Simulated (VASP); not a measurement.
# Ga16CuAs16 (a cell with a defect) in VASP: further runs

The runs below take Ga16CuAs16 (a cell with a defect) through single point, with PBE.

Program: VASP 6.6.1. These are calculated values, not measurements. Logs are shortened: lines on timing, memory, paths and dates and some standing lists are left out, and cuts for length are marked.

**1. The cell of the first run**

The cell holds a defect, 33 atoms: a = 9.812 Å, b = 9.812 Å, c = 9.812 Å, α = 109.47°, β = 109.47°, γ = 109.47°.

**2. Single point, PBE**

Input file INCAR:

```
PREC = Accurate
ENCUT = 520
EDIFF = 1E-6
ISMEAR = -1
SIGMA = 0.01
LREAL = Auto
LASPH = T
NELM = 120
ALGO = Normal
ISIF = 2
LWAVE = F
LCHARG = F
GGA = PE
NELECT = 298.0
NBANDS = 172
GGA_COMPAT = F
```

Input file KPOINTS:

```
Automatic mesh
0
Gamma
  1 1 1
  0.25 0.25 0.25
```

Input file POSCAR:

```
Ga16CuAs16
1.0
   -5.6649742000      5.6649742000     -5.6649742000
    5.6649742000      5.6649742000      5.6649742000
    5.6649742000     -5.6649742000     -5.6649742000
Ga As Cu
16 16 1
Direct
   -0.0013687618     -0.0006061810     -0.0018561426
   -0.0006531362      0.2521313336      0.7475877825
    0.0006290408      0.5004159595      0.4991551418
   -0.0001001770      0.7524461453      0.2478765923
    0.2500039629     -0.0005308939      0.7468917511
    0.2484922173      0.2493517976      0.4977448088
    0.2371979911      0.4998182516      0.2477727083
    0.2500456224      0.7524592963     -0.0017065391
    0.4996524962      0.0020213684      0.4974526627
    0.4996266355      0.2464402221      0.2478545269
    0.4996436700      0.4997710316     -0.0136368670
    0.4996344908      0.7522534701      0.7481610419
    0.7492562808      0.0020417569      0.2479033356
    0.7492606939      0.2491164037     -0.0034848349
    0.7507835605      0.5004868336      0.7488820514
    0.7619950855      0.7622052365      0.5101220938
    0.0066757586      0.0081086865      0.7548492454
   -0.0004270981      0.2504763393      0.4978809083
   -0.0074509607      0.5010944269      0.2477989220
   -0.0002837612      0.7505131268     -0.0020512009
    0.2496675978      0.0005520767      0.4977621963
    0.2482561174      0.2507806655      0.2478366980
    0.2506088201      0.5022941676     -0.0010448415
    0.2497660978      0.7505574341      0.7480009353
    0.4996539967     -0.0005140359      0.2478883311
    0.4996316665      0.2506686615     -0.0033452933
    0.4996312252      0.5011658306      0.7415194406
    0.4996141907      0.7512447276      0.4967991734
    0.7495147109      0.0004494283     -0.0021088357
    0.7496393364      0.2505548922      0.7477572449
    0.7509864740      0.5021564794      0.4991931826
    0.7486110881      0.7512778258      0.2479571752
    0.4995699716      0.5144424135      0.2486941600
```

Potentials or basis: VASP PAW PBE potentials, release 64 (Ga_d, As, Cu).

Run with:

```sh
> cat potpaw_PBE.64/Ga_d/POTCAR potpaw_PBE.64/As/POTCAR potpaw_PBE.64/Cu/POTCAR > POTCAR
> mpirun -np 1 vasp_std > vasp.out
```

OUTCAR:

```text
PREC = Accurate
   ENCUT = 520
   EDIFF = 1E-6
   ISMEAR = -1
   LREAL = Auto
   LASPH = T
   NELM = 120
   ISIF = 2
   GGA = PE
   NELECT = 298.0

 ion  position               nearest neighbor table
   1  0.999  0.999  0.998-  17 2.44  20 2.44  29 2.45  22 2.46
   2  0.999  0.252  0.748-  17 2.44  18 2.45  30 2.45  23 2.46
   3  0.001  0.500  0.499-  19 2.44  18 2.44  24 2.45  31 2.46
   4  1.000  0.752  0.248-  19 2.44  20 2.45  21 2.45  32 2.46
   5  0.250  0.999  0.747-  17 2.44  24 2.45  21 2.45  26 2.45
   6  0.248  0.249  0.498-  27 2.44  21 2.45  18 2.45  22 2.46
   7  0.237  0.500  0.248-  19 2.40  22 2.48  23 2.50  28 2.50  33 2.53
   8  0.250  0.752  0.998-  25 2.44  24 2.45  20 2.45  23 2.46
   9  0.500  0.002  0.497-  25 2.44  21 2.45  30 2.45  28 2.46
  10  0.500  0.246  0.248-  25 2.42  26 2.48  31 2.48  22 2.48  33 2.63
  11  0.500  0.500  0.986-  27 2.41  26 2.48  32 2.49  23 2.50  33 2.53
  12  0.500  0.752  0.748-  27 2.44  24 2.45  29 2.45  28 2.46
  13  0.749  0.002  0.248-  25 2.44  29 2.45  18 2.45  32 2.46
  14  0.749  0.249  0.997-  19 2.44  29 2.45  30 2.45  26 2.45
  15  0.751  0.500  0.749-  27 2.44  30 2.44  20 2.45  31 2.46
  16  0.762  0.762  0.510-  17 2.40  31 2.48  32 2.50  28 2.50  33 2.53
  17  0.007  0.008  0.755-  16 2.40   2 2.44   5 2.44   1 2.44
  18  1.000  0.250  0.498-   3 2.44   2 2.45   6 2.45  13 2.45
  19  0.993  0.501  0.248-   7 2.40   4 2.44  14 2.44   3 2.44
  20  1.000  0.751  0.998-   1 2.44   4 2.45  15 2.45   8 2.45
  21  0.250  0.001  0.498-   6 2.45   4 2.45   5 2.45   9 2.45
  22  0.248  0.251  0.248-   1 2.46   6 2.46  10 2.48   7 2.48
  23  0.251  0.502  0.999-   8 2.46   2 2.46  11 2.50   7 2.50  33 2.76
  24  0.250  0.751  0.748-   5 2.45  12 2.45   3 2.45   8 2.45
  25  0.500  0.999  0.248-  10 2.42   9 2.44   8 2.44  13 2.44
  26  0.500  0.251  0.997-  14 2.45   5 2.45  10 2.48  11 2.48
  27  0.500  0.501  0.742-  11 2.41  12 2.44   6 2.44  15 2.44
  28  0.500  0.751  0.497-   9 2.46  12 2.46  16 2.50   7 2.50  33 2.75
  29  0.750  0.000  0.998-  14 2.45  12 2.45   1 2.45  13 2.45
  30  0.750  0.251  0.748-  15 2.44   2 2.45  14 2.45   9 2.45
  31  0.751  0.502  0.499-   3 2.46  15 2.46  10 2.48  16 2.48
  32  0.749  0.751  0.248-  13 2.46   4 2.46  11 2.49  16 2.50  33 2.76
  33  0.500  0.514  0.249-   7 2.53  16 2.53  11 2.53  10 2.63  28 2.75  23 2.76  32 2.76

  LATTYP: Found a body centered cubic cell.
 ALAT       =    11.3299484000

  Lattice vectors:

 A1 = (  -5.6649742000,   5.6649742000,  -5.6649742000)
 A2 = (   5.6649742000,   5.6649742000,   5.6649742000)
 A3 = (   5.6649742000,  -5.6649742000,  -5.6649742000)

Analysis of symmetry for initial positions (statically):
=====================================================================
 Subroutine PRICEL returns:
 Original cell was already a primitive cell.

 Routine SETGRP: Setting up the symmetry group for a
 body centered cubic supercell.

 Subroutine GETGRP returns: Found  1 space group operations
 (whereof  1 operations were pure point group operations)
 out of a pool of 48 trial point group operations.

The static configuration has the point symmetry C_1 .

Analysis of symmetry for dynamics (positions and initial velocities):
=====================================================================
 Subroutine PRICEL returns:
 Original cell was already a primitive cell.

 Routine SETGRP: Setting up the symmetry group for a
 body centered cubic supercell.

 Subroutine GETGRP returns: Found  1 space group operations
 (whereof  1 operations were pure point group operations)
 out of a pool of 48 trial point group operations.

The dynamic configuration has the point symmetry C_1 .

 Subroutine INISYM returns: Found  1 space group operations
 (whereof  1 operations are pure point group operations),
 and found     1 'primitive' translations

----------------------------------------------------------------------------------------

                                     Primitive cell

  volume of cell :     727.1999

  direct lattice vectors                    reciprocal lattice vectors
    -5.664974200  5.664974200 -5.664974200     0.000000000  0.088261655 -0.088261655
     5.664974200  5.664974200  5.664974200     0.088261655  0.088261655  0.000000000
     5.664974200 -5.664974200 -5.664974200     0.088261655  0.000000000 -0.088261655

  length of vectors
     9.812023138  9.812023138  9.812023138     0.124820830  0.124820830  0.124820830

  position of ions in fractional coordinates (direct lattice)
     0.998631238  0.999393819  0.998143857
     0.999346864  0.252131334  0.747587782
     0.000629041  0.500415960  0.499155142
     0.999899823  0.752446145  0.247876592
     0.250003963  0.999469106  0.746891751
     0.248492217  0.249351798  0.497744809
[... 25 lines left out ...]
     0.748611088  0.751277826  0.247957175
     0.499569972  0.514442413  0.248694160

  ion indices of the primitive-cell ions
   primitive index   ion index
                 1           1
                 2           2
                 3           3
                 4           4
                 5           5
                 6           6
[... 25 lines left out ...]
                32          32
                33          33

----------------------------------------------------------------------------------------

 KPOINTS: Automatic mesh

Automatic generation of k-mesh.
 Grid dimensions read from file:
 generate k-points for:    1    1    1

 Generating k-lattice:

  Cartesian coordinates                     Fractional coordinates (reciprocal lattice)
     0.000000000  0.088261655 -0.088261655     1.000000000  0.000000000  0.000000000
     0.088261655  0.088261655  0.000000000     0.000000000  1.000000000  0.000000000
     0.088261655  0.000000000 -0.088261655     0.000000000  0.000000000  1.000000000

  Length of vectors
     0.124820830  0.124820830  0.124820830

  Shift w.r.t. Gamma in fractional coordinates (k-lattice)
     0.250000000  0.250000000  0.250000000

 Subroutine IBZKPT returns following result:
 ===========================================

 Found      1 irreducible k-points:

 Following reciprocal coordinates:
            Coordinates               Weight
  0.250000  0.250000  0.250000      2.000000
   k-points           NKPTS =      1   k-points in BZ     NKDIM =      1   number of bands    NBANDS=    172
   number of dos      NEDOS =    301   number of ions     NIONS =     33
   total plane-waves  NPLWV = 512000
   dimension x,y,z NGX =    80 NGY =   80 NGZ =   80
   dimension x,y,z NGXF=   160 NGYF=  160 NGZF=  160
   ions per type =              16  16   1
   NGX,Y,Z   is equivalent  to a cutoff of  13.55, 13.55, 13.55 a.u.
   NGXF,Y,Z  is equivalent  to a cutoff of  27.11, 27.11, 27.11 a.u.
 SYSTEM =  unknown system
   PREC   = accura    normal or accurate (medium, high low for compatibility)
   ISTART =      0    job   : 0-new  1-cont  2-samecut
   ICHARG =      2    charge: 1-file 2-atom 10-const
   ISPIN  =      1    spin polarized calculation?
   LNONCOLLINEAR =      F non collinear calculations
   LSORBIT =      F    spin-orbit coupling
   LASPH  =      T    aspherical Exc in radial PAW
   ENCUT  =  520.0 eV  38.22 Ry    6.18 a.u.  18.24 18.24 18.24*2*pi/ulx,y,z
   NELM   =    120;   NELMIN=  2; NELMDL= -5     # of ELM steps
   EDIFF  = 0.1E-05   stopping-criterion for ELM
   LREAL  =      T    real-space projection
   EDIFFG = 0.1E-04   stopping-criterion for IOM
   NSW    =      0    number of steps for IOM
   IBRION =     -1    ionic relax: 0-MD 1-quasi-New 2-CG
   NFREE  =      0    steps in history (QN), initial steepest desc. (CG)
   ISIF   =      2    stress and relaxation
   ISYM   =      2    0-nonsym 1-usesym 2-fastsym
   POTIM  = 0.5000    time-step for ionic-motion
   TEBEG  =    0.0;   TEEND  =   0.0 temperature during run
   PSTRESS=    0.0 pullay stress
   NELECT =     298.0000    total number of electrons
   NUPDOWN=      -1.0000    fix difference up-down
   EMIN   =  10.00;   EMAX   =-10.00  energy-range for DOS
   EFERMI =   0.00;   METHOD = LEGACY
   ISMEAR =    -1;   SIGMA  =   0.01  broadening in eV -4-tet -1-fermi 0-gaus
   EFERMI_NEDOS =   21; number of points for ismear=-14 and -15
   IALGO  =     38    algorithm
   IMIX   =      4    mixing-type and parameters
     AMIX     =   0.40;   BMIX     =  1.00
     AMIX_MAG =   1.60;   BMIX_MAG =  1.00
  volume/ion in A,a.u.               =      22.04       148.71
  Fermi-wavevector in a.u.,A,eV,Ry     =   1.215987  2.297883 20.117911  1.478625
  Thomas-Fermi vector in A             =   2.351356
   LORBIT       =      0    0 simple, 1 ext, 2 COOP (PROOUT), +10 PAW based schemes
   GGA     = PE    functional components
   LHFCALC =     F    Hartree Fock is set to
   AEXX    =    0.0000 exact exchange contribution
   IVDW    =     0    specifies the selected vdW correction
   LEPSILON=     F    determine dielectric tensor
   LRPA    =     F    only Hartree local field effects (RPA)
 non-spin polarized calculation
  energy-cutoff  :      520.00
  volume of cell :      727.20
 maximum number of plane-waves:     19608
 NGX is ok and might be reduce to    72
   NGX = 37   NGY = 37   NGZ = 37

 number of electron     297.9999998 magnetization

 Free energy of the ion-electron system (eV)
  ---------------------------------------------------
  ext. energy  EPLUGINS =         0.00000000
  ---------------------------------------------------
  free energy    TOTEN  =      -135.91972855 eV

  energy without entropy =     -135.91972855  energy(sigma->0) =     -135.91972855

 E-fermi :   3.8789     XC(G=0):  -9.6385

 val. band max:        3.6003101230   @ k =   0.2500   0.2500   0.2500
 cond. band min:       5.0420826769   @ k =   0.2500   0.2500   0.2500
 fundamental gap:      1.4417725539
 Fermi energy:         3.8788519420

 k-point     1 :       0.2500    0.2500    0.2500
  band No.  band energies     occupation
      1     -10.9181      2.00000
      2     -10.9126      2.00000
      3     -10.9123      2.00000
      4     -10.9095      2.00000
      5     -10.9090      2.00000
      6     -10.8960      2.00000
[... 153 lines left out ...]
    160       6.2728      0.00000
    161       6.2869      0.00000
 [bands above 161 left out]

------------------------ aborting loop because EDIFF is reached ----------------------------------------

  FORCE on cell =-STRESS in cart. coord.  units (eV):
  Direction    XX          YY          ZZ          XY          YZ          ZX
  --------------------------------------------------------------------------------------
  -------------------------------------------------------------------------------------
  Total        9.6624004      9.6693768      9.6911978     -0.2100349     -0.1851597     -0.2079221
  in kB       21.2883407     21.3037112     21.3517875     -0.4627520     -0.4079466     -0.4580971
  external PRESSURE =      21.3146131 kB  Pullay stress =       0.0000000 kB

 VOLUME and BASIS-vectors are now :
 -----------------------------------------------------------------------------
  energy-cutoff  :      520.00
  volume of cell :      727.20
      direct lattice vectors                 reciprocal lattice vectors
    -5.664974200  5.664974200 -5.664974200     0.000000000  0.088261655 -0.088261655
     5.664974200  5.664974200  5.664974200     0.088261655  0.088261655  0.000000000
     5.664974200 -5.664974200 -5.664974200     0.088261655  0.000000000 -0.088261655

 POSITION                                       TOTAL-FORCE (eV/Angst)
 -----------------------------------------------------------------------------------
      5.65878      5.66430     -5.65014         0.009480     -0.004908      0.003205
      0.00211      2.85453     -8.46802         0.006206      0.003551     -0.019221
      5.65898      0.01071      0.00358         0.010202      0.004773     -0.004363
      0.00240      8.52278     -2.80603         0.006260     -0.016861      0.000957
      8.47682      2.84711      0.01458        -0.005970      0.006226      0.003653
      2.82458      0.00056     -2.81484         0.002299     -0.000866      0.004452
[... 25 lines left out ...]
      1.41978      7.09216     -1.38956        -0.021187      0.043305     -0.022272
      1.49310      4.33551     -1.32459         0.009051      0.000311      0.000218
 -----------------------------------------------------------------------------------
    total drift:                               -0.009265      0.054691      0.098108

  FREE ENERGIE OF THE ION-ELECTRON SYSTEM (eV)
  ---------------------------------------------------
  free  energy   TOTEN  =      -135.9197285519 eV

  energy  without entropy=     -135.9197285519  energy(sigma->0) =     -135.91972855
```

Run time: 14 min. Hardware: 1 thread of Intel Xeon 8259CL, shared host; peak memory 1 GiB.

Results:

| Item | Value |
| --- | --- |
| Free energy | -135.9197 eV |
| Largest force | 0.054 eV/Å |

Forces on the atoms (eV/Å):
```
Ga   0.009 -0.005  0.003
Ga   0.006  0.004 -0.019
Ga   0.010  0.005 -0.004
Ga   0.006 -0.017  0.001
Ga  -0.006  0.006  0.004
Ga   0.002 -0.001  0.004
Ga  -0.004 -0.012 -0.007
Ga   0.002  0.001  0.002
Ga   0.011  0.002  0.001
Ga  -0.005 -0.013 -0.015
Ga  -0.023  0.008  0.010
Ga  -0.014  0.005  0.003
Ga   0.003  0.005  0.001
Ga  -0.006  0.003  0.004
Ga   0.004  0.007 -0.001
Ga  -0.001 -0.006 -0.016
As   0.002 -0.003 -0.002
As  -0.015  0.002  0.005
As   0.004 -0.002 -0.007
As  -0.014  0.006  0.007
As   0.001  0.001 -0.013
As   0.015  0.012  0.012
As  -0.023 -0.024  0.040
As  -0.002 -0.009  0.011
As   0.005  0.009  0.013
As   0.004  0.009  0.011
As   0.000 -0.003 -0.005
As   0.032 -0.033 -0.027
As  -0.004  0.008 -0.009
As  -0.001 -0.015  0.001
As   0.012  0.008  0.014
As  -0.021  0.043 -0.022
Cu   0.009  0.000  0.000
```

Levels at points of the mesh, in eV from the Fermi level:
```
           k point  band 147  band 148  band 149  band 150  band 151  band 152
(0.25, 0.25, 0.25)     -0.44     -0.28     -0.28      1.16      1.60      1.61
```

Caveat: the k points lie up to 0.78 Å⁻¹ apart; the cell carries a net charge on a neutralising background, which shifts energy and pressure; the cell is charged against a uniform background, so pressure and absolute levels hang on convention.

(Part 1 of 2 ends here.)
